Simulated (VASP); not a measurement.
# CuSn (P6_3/mmc) in VASP: a series of runs

CuSn is run at these levels: LDA, BLYP+D3(BJ), PBEsol+D3(BJ); tasks: relaxation of cell and atoms.

All numbers are computed with VASP 6.6.1; they aren't measurements. Logs are shortened: lines on timing, memory, paths and dates and some standing lists are left out, and cuts for length are marked.

## 1. The cell of the first run

Symmetry: P6_3/mmc, No. 194, hexagonal system. The conventional cell has a = 4.190 Å, b = 4.190 Å, c = 5.086 Å, α = 90.00°, β = 90.00°, γ = 120.00°. Within 3.4 Å of Cu (site symmetry -3m) lie 2 Cu at 2.54 Å and 6 Sn at 2.73 Å. Sn (site symmetry -6m2) has 6 Cu at 2.73 Å and 6 Sn at 3.51 Å within 3.6 Å.

## 2. Relaxation of cell and atoms, LDA

Contents of INCAR:

```
SYSTEM = CuSn
PREC = Accurate
ENCUT = 600
EDIFF = 1E-7
ISMEAR = -1
SIGMA = 0.1
LREAL = .FALSE.
LASPH = .TRUE.
NELM = 60
ALGO = Normal
ISIF = 3
LWAVE = .FALSE.
LCHARG = .FALSE.
GGA = CA
IBRION = 2
NSW = 80
EDIFFG = -0.001
ISYM = 0
```

Contents of KPOINTS:

```
Automatic mesh
0
Gamma
  4 4 3
  0.5 0.5 0
```

Contents of POSCAR:

```
CuSn
1.0
    4.1900000000      0.0000000000      0.0000000000
   -2.0950000000      3.6286464419      0.0000000000
    0.0000000000      0.0000000000      5.0860000000
Cu Sn
2 2
Direct
    0.0000000000      0.0000000000      0.0000000000
    0.0000000000      0.0000000000      0.5000000000
    0.3333333333      0.6666666667      0.2500000000
    0.6666666667      0.3333333333      0.7500000000
```

Potentials or basis: VASP PAW LDA potentials, release 64 (Cu, Sn_d).

The run is started by

```bash
cat potpaw_LDA.64/Cu/POTCAR potpaw_LDA.64/Sn_d/POTCAR > POTCAR
mpirun -np 1 vasp_std > vasp.out
```

OUTCAR:

```text
SYSTEM = CuSn
   PREC = Accurate
   ENCUT = 600
   EDIFF = 1E-7
   ISMEAR = -1
   LREAL = .FALSE.
   LASPH = .TRUE.
   NELM = 60
   ISIF = 3
   GGA = CA
   IBRION = 2
   NSW = 80
   EDIFFG = -0.001
   ISYM = 0

 ion  position               nearest neighbor table
   1  0.000  0.000  0.000-   2 2.54   2 2.54   4 2.73   3 2.73   4 2.73   3 2.73   4 2.73   3 2.73

   2  0.000  0.000  0.500-   1 2.54   1 2.54   4 2.73   3 2.73   4 2.73   3 2.73   4 2.73   3 2.73

   3  0.333  0.667  0.250-   1 2.73   2 2.73   1 2.73   2 2.73   1 2.73   2 2.73   4 3.51   4 3.51
                             4 3.51   4 3.51   4 3.51   4 3.51
   4  0.667  0.333  0.750-   1 2.73   2 2.73   1 2.73   2 2.73   1 2.73   2 2.73   3 3.51   3 3.51
                             3 3.51   3 3.51   3 3.51   3 3.51

IMPORTANT INFORMATION: All symmetrisations will be switched off!
NOSYMM: (Re-)initialisation of all symmetry stuff for point group C_1.

----------------------------------------------------------------------------------------

                                     Primitive cell

  volume of cell :      77.3277

  direct lattice vectors                    reciprocal lattice vectors
     4.190000000  0.000000000  0.000000000     0.238663484  0.137792427  0.000000000
    -2.095000000  3.628646442  0.000000000     0.000000000  0.275584854  0.000000000
     0.000000000  0.000000000  5.086000000     0.000000000  0.000000000  0.196618168

  length of vectors
     4.190000000  4.190000000  5.086000000     0.275584854  0.275584854  0.196618168

  position of ions in fractional coordinates (direct lattice)
     0.000000000  0.000000000  0.000000000
     0.000000000  0.000000000  0.500000000
     0.333333333  0.666666667  0.250000000
     0.666666667  0.333333333  0.750000000

  ion indices of the primitive-cell ions
   primitive index   ion index
                 1           1
                 2           2
                 3           3
                 4           4

----------------------------------------------------------------------------------------

 KPOINTS: Automatic mesh

Automatic generation of k-mesh.
 Grid dimensions read from file:
 generate k-points for:    4    4    3

 Generating k-lattice:

  Cartesian coordinates                     Fractional coordinates (reciprocal lattice)
     0.059665871  0.034448107  0.000000000     0.250000000  0.000000000  0.000000000
     0.000000000  0.068896214  0.000000000     0.000000000  0.250000000  0.000000000
     0.000000000  0.000000000  0.065539389     0.000000000  0.000000000  0.333333333

  Length of vectors
     0.068896214  0.068896214  0.065539389

  Shift w.r.t. Gamma in fractional coordinates (k-lattice)
     0.500000000  0.500000000  0.000000000
[... 76 lines left out ...]
   GGA     = CA    functional components
   LHFCALC =     F    Hartree Fock is set to
   AEXX    =    0.0000 exact exchange contribution
   IVDW    =     0    specifies the selected vdW correction
   LEPSILON=     F    determine dielectric tensor
   LRPA    =     F    only Hartree local field effects (RPA)
 conjugate gradient relaxation of ions
 non-spin polarized calculation
  energy-cutoff  :      600.00
  volume of cell :       77.33
 maximum number of plane-waves:      2600
 NGX is ok and might be reduce to    36
   NGX = 17   NGY = 17   NGZ = 21

--------------------------------------- Ionic step        1  -------------------------------------------

 number of electron      49.9999987 magnetization

 Free energy of the ion-electron system (eV)
  ---------------------------------------------------
  ext. energy  EPLUGINS =         0.00000000
  ---------------------------------------------------
  free energy    TOTEN  =       -18.50502108 eV

  energy without entropy =      -18.45533590  energy(sigma->0) =      -18.48017849

------------------------ aborting loop because EDIFF is reached ----------------------------------------

  FORCE on cell =-STRESS in cart. coord.  units (eV):
  Direction    XX          YY          ZZ          XY          YZ          ZX
  --------------------------------------------------------------------------------------
  -------------------------------------------------------------------------------------
  Total       -2.9176791     -2.9176846     -3.6913934     -0.0000034      0.0000026     -0.0000020
  in kB      -60.4523339    -60.4524472    -76.4831709     -0.0000706      0.0000545     -0.0000410
  external PRESSURE =     -65.7959840 kB  Pullay stress =       0.0000000 kB
[... 95 lines left out ...]
  FREE ENERGIE OF THE ION-ELECTRON SYSTEM (eV)
  ---------------------------------------------------
  free  energy   TOTEN  =       -18.6430216405 eV

  energy  without entropy=      -18.5877155774  energy(sigma->0) =      -18.61536861

[... ionic steps 4 to 8 ...]

--------------------------------------- Ionic step        9  -------------------------------------------

 number of electron      50.0000018 magnetization

------------------------ aborting loop because EDIFF is reached ----------------------------------------
[... 71 lines left out ...]
--------------------------------------- Ionic step       11  -------------------------------------------

 number of electron      50.0000018 magnetization

 Free energy of the ion-electron system (eV)
  ---------------------------------------------------
  ext. energy  EPLUGINS =         0.00000000
  ---------------------------------------------------
  free energy    TOTEN  =       -18.64677242 eV

  energy without entropy =      -18.59270413  energy(sigma->0) =      -18.61973828

 E-fermi :   8.9204     XC(G=0): -11.7871

 val. band max:        8.9177307241   @ k =  -0.3750   0.5000   0.0000
 cond. band min:       9.1820527789   @ k =  -0.3750   0.1250   0.3333
 fundamental gap:      0.2643220548
 Fermi energy:         8.9204083179

 k-point     1 :       0.1250    0.1250    0.0000
  band No.  band energies     occupation
      1     -12.6274      2.00000
      2     -12.6084      2.00000
      3     -12.5816      2.00000
      4     -12.5508      2.00000
      5     -12.5166      2.00000
      6     -12.5138      2.00000
[... 781 lines left out ...]
     29      13.7007      0.00000
     30      14.8510      0.00000

 [... further k-points ...]

------------------------ aborting loop because EDIFF is reached ----------------------------------------

  FORCE on cell =-STRESS in cart. coord.  units (eV):
  Direction    XX          YY          ZZ          XY          YZ          ZX
  --------------------------------------------------------------------------------------
  -------------------------------------------------------------------------------------
  Total       -0.0006166     -0.0006191      0.0018543     -0.0000009     -0.0000002      0.0000004
  in kB       -0.0138716     -0.0139262      0.0417137     -0.0000211     -0.0000039      0.0000098
  external PRESSURE =       0.0046386 kB  Pullay stress =       0.0000000 kB
[... 19 lines left out ...]
  FREE ENERGIE OF THE ION-ELECTRON SYSTEM (eV)
  ---------------------------------------------------
  free  energy   TOTEN  =       -18.6467724247 eV

  energy  without entropy=      -18.5927041282  energy(sigma->0) =      -18.61973828

 reached required accuracy - stopping structural energy minimisation
```

CONTCAR:

```text
CuSn
   1.00000000000000
     4.1050303325163258   -0.0000003162175515   -0.0000000736736798
    -2.0525154421386600    3.5550604260835423    0.0000000607659302
    -0.0000000868027506    0.0000000209087914    4.8802281953712665
  Cu              Sn
     2     2
Direct
     0.0000000013271901    0.9999999984618723    0.9999999967486812
     0.9999999969404659    0.9999999987671327    0.4999999972124132
     0.3333333247128510    0.6666666741797366    0.2500006177069333
     0.6666666770194929    0.3333333285912585    0.7499993883319723

  0.00000000E+00  0.00000000E+00  0.00000000E+00
  0.00000000E+00  0.00000000E+00  0.00000000E+00
  0.00000000E+00  0.00000000E+00  0.00000000E+00
  0.00000000E+00  0.00000000E+00  0.00000000E+00
```

Run time: 9.5 min. Hardware: 1 thread of Intel Xeon 6975P-C (Granite Rapids), shared host; peak memory 0.33 GiB.

What came out:

| Item | Value |
| --- | --- |
| Free energy | -18.6468 eV |
| Relaxed volume | 17.81 Å³/atom |
| Relaxed cell | a = 4.105 Å, b = 4.105 Å, c = 4.880 Å, α = 90.00°, β = 90.00°, γ = 120.00° |
| Space group after relaxing (to 0.1 Å) | P6_3/mmc (No. 194) |
| Energy gained by relaxing | 35.4 meV/atom |
| Ionic steps | 11 |
| Pressure after relaxing | 0.0 GPa |
| Band gap on the k mesh | zero (bands 25 and 26 overlap by 2.45 eV) |

The path:
| step | energy change (eV) | largest force (eV/Å) | pressure (GPa) | volume (Å³) |
| --- | --- | --- | --- | --- |
| 1 | 0.0000 | 0.0000 | -6.58 | 77.33 |
| 2 | -0.1106 | 0.0000 | 3.84 | 68.78 |
| 3 | -0.1380 | 0.0000 | 0.12 | 71.21 |
| 4 | -0.1379 | 0.0000 | -0.10 | 71.33 |
| 5 | -0.1412 | 0.0000 | -0.12 | 71.32 |
| 6 | -0.1417 | 0.0000 | -0.14 | 71.32 |
| 7 | -0.1417 | 0.0000 | -0.13 | 71.32 |
| 8 | -0.1417 | 0.0000 | 0.13 | 71.16 |
| 9 | -0.1418 | 0.0000 | -0.01 | 71.22 |
| 10 | -0.1418 | 0.0000 | 0.01 | 71.22 |
| 11 | -0.1418 | 0.0000 | 0.00 | 71.22 |

Final structure:
```
CELL_PARAMETERS angstrom
4.10503 0.00000 0.00000
-2.05252 3.55506 0.00000
0.00000 0.00000 4.88023
ATOMIC_POSITIONS crystal
Cu 0.00000 0.00000 0.00000
Cu 0.00000 0.00000 0.50000
Sn 0.33333 0.66667 0.25000
Sn 0.66667 0.33333 0.75000
```

Caveat: the k points lie up to 0.44 Å⁻¹ apart in the final cell, too coarse for converged energies and pressures of a metal; spin-orbit coupling is left out, which moves the levels of the heavy elements. LDA usually gives volumes a few per cent too small.

(Part 1 of 2 ends here.)

The gap in the log of VASP goes by the Fermi energy; the results here count the filled bands.